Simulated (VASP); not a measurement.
**Ti3GeC2: single point with PBEsol**

The system is Ti3GeC2.

```
Ti Ge C
1.0
     3.06798    0.00000    0.00000
    -1.53399    2.65695    0.00000
     0.00000    0.00000   17.65145
Ti Ge C
6 2 4
Direct
  0.66667 0.33333 0.86695
  0.33333 0.66667 0.13305
  0.33333 0.66667 0.36695
  0.66667 0.33333 0.63305
  0.00000 0.00000 0.00000
  0.00000 0.00000 0.50000
  0.00000 0.00000 0.75000
  0.00000 0.00000 0.25000
  0.66667 0.33333 0.42837
  0.33333 0.66667 0.57163
  0.33333 0.66667 0.92837
  0.66667 0.33333 0.07163
```

```
Program             : VASP 6.6.1
Task                : single point
Functional          : PBEsol
Potentials or basis : VASP PAW PBE potentials, release 64 (Ti_sv, Ge_d, C)
Cutoff              : 520 eV
k mesh              : 6 × 6 × 1
Occupations         : gaussian, width 0.1 eV
Spin                : no spin polarisation
```

```
Pressure               : 0.1 GPa
Largest force          : 0.006 eV/Å
Band gap on the k mesh : zero (bands 58 and 59 overlap by 1.01 eV)
```

Forces in eV/Å, atoms in the order of the input:
```
Ti   0.000  0.000  0.006
Ti   0.000  0.000 -0.006
Ti   0.000  0.000  0.006
Ti   0.000  0.000 -0.006
Ti   0.000  0.000  0.000
Ti   0.000  0.000  0.000
Ge   0.000  0.000  0.000
Ge   0.000  0.000  0.000
C    0.000  0.000 -0.006
C    0.000  0.000  0.006
C    0.000  0.000 -0.006
C    0.000  0.000  0.006
```

Stress tensor (GPa, compression positive):
```
 0.25  0.00  0.00
 0.00  0.25  0.00
 0.00  0.00 -0.09
```

Levels at points of the mesh, in eV from the Fermi level:
```tsv
k point	band 54	band 55	band 56	band 57	band 58	band 59	band 60	band 61	band 62	band 63
(0.00, 0.00, 0.00)	-1.34	0.45	0.50	0.50	0.52	0.52	0.63	1.43	1.43	1.51
(0.50, 0.00, 0.00)	-2.04	-1.87	-1.79	-1.74	-1.66	1.38	1.48	1.57	1.96	1.97
```

Run time: 2.5 min on 1 thread of Intel(R) Xeon(R) Platinum 8375C CPU @ 2.90GHz (Ice Lake) (shared host), peak memory 0.29 GiB.

Caveat: the k points lie up to 0.39 Å⁻¹ apart, too coarse for converged energies and pressures of a metal; the PAW data sets were made with another functional, which shifts forces and pressure a little.
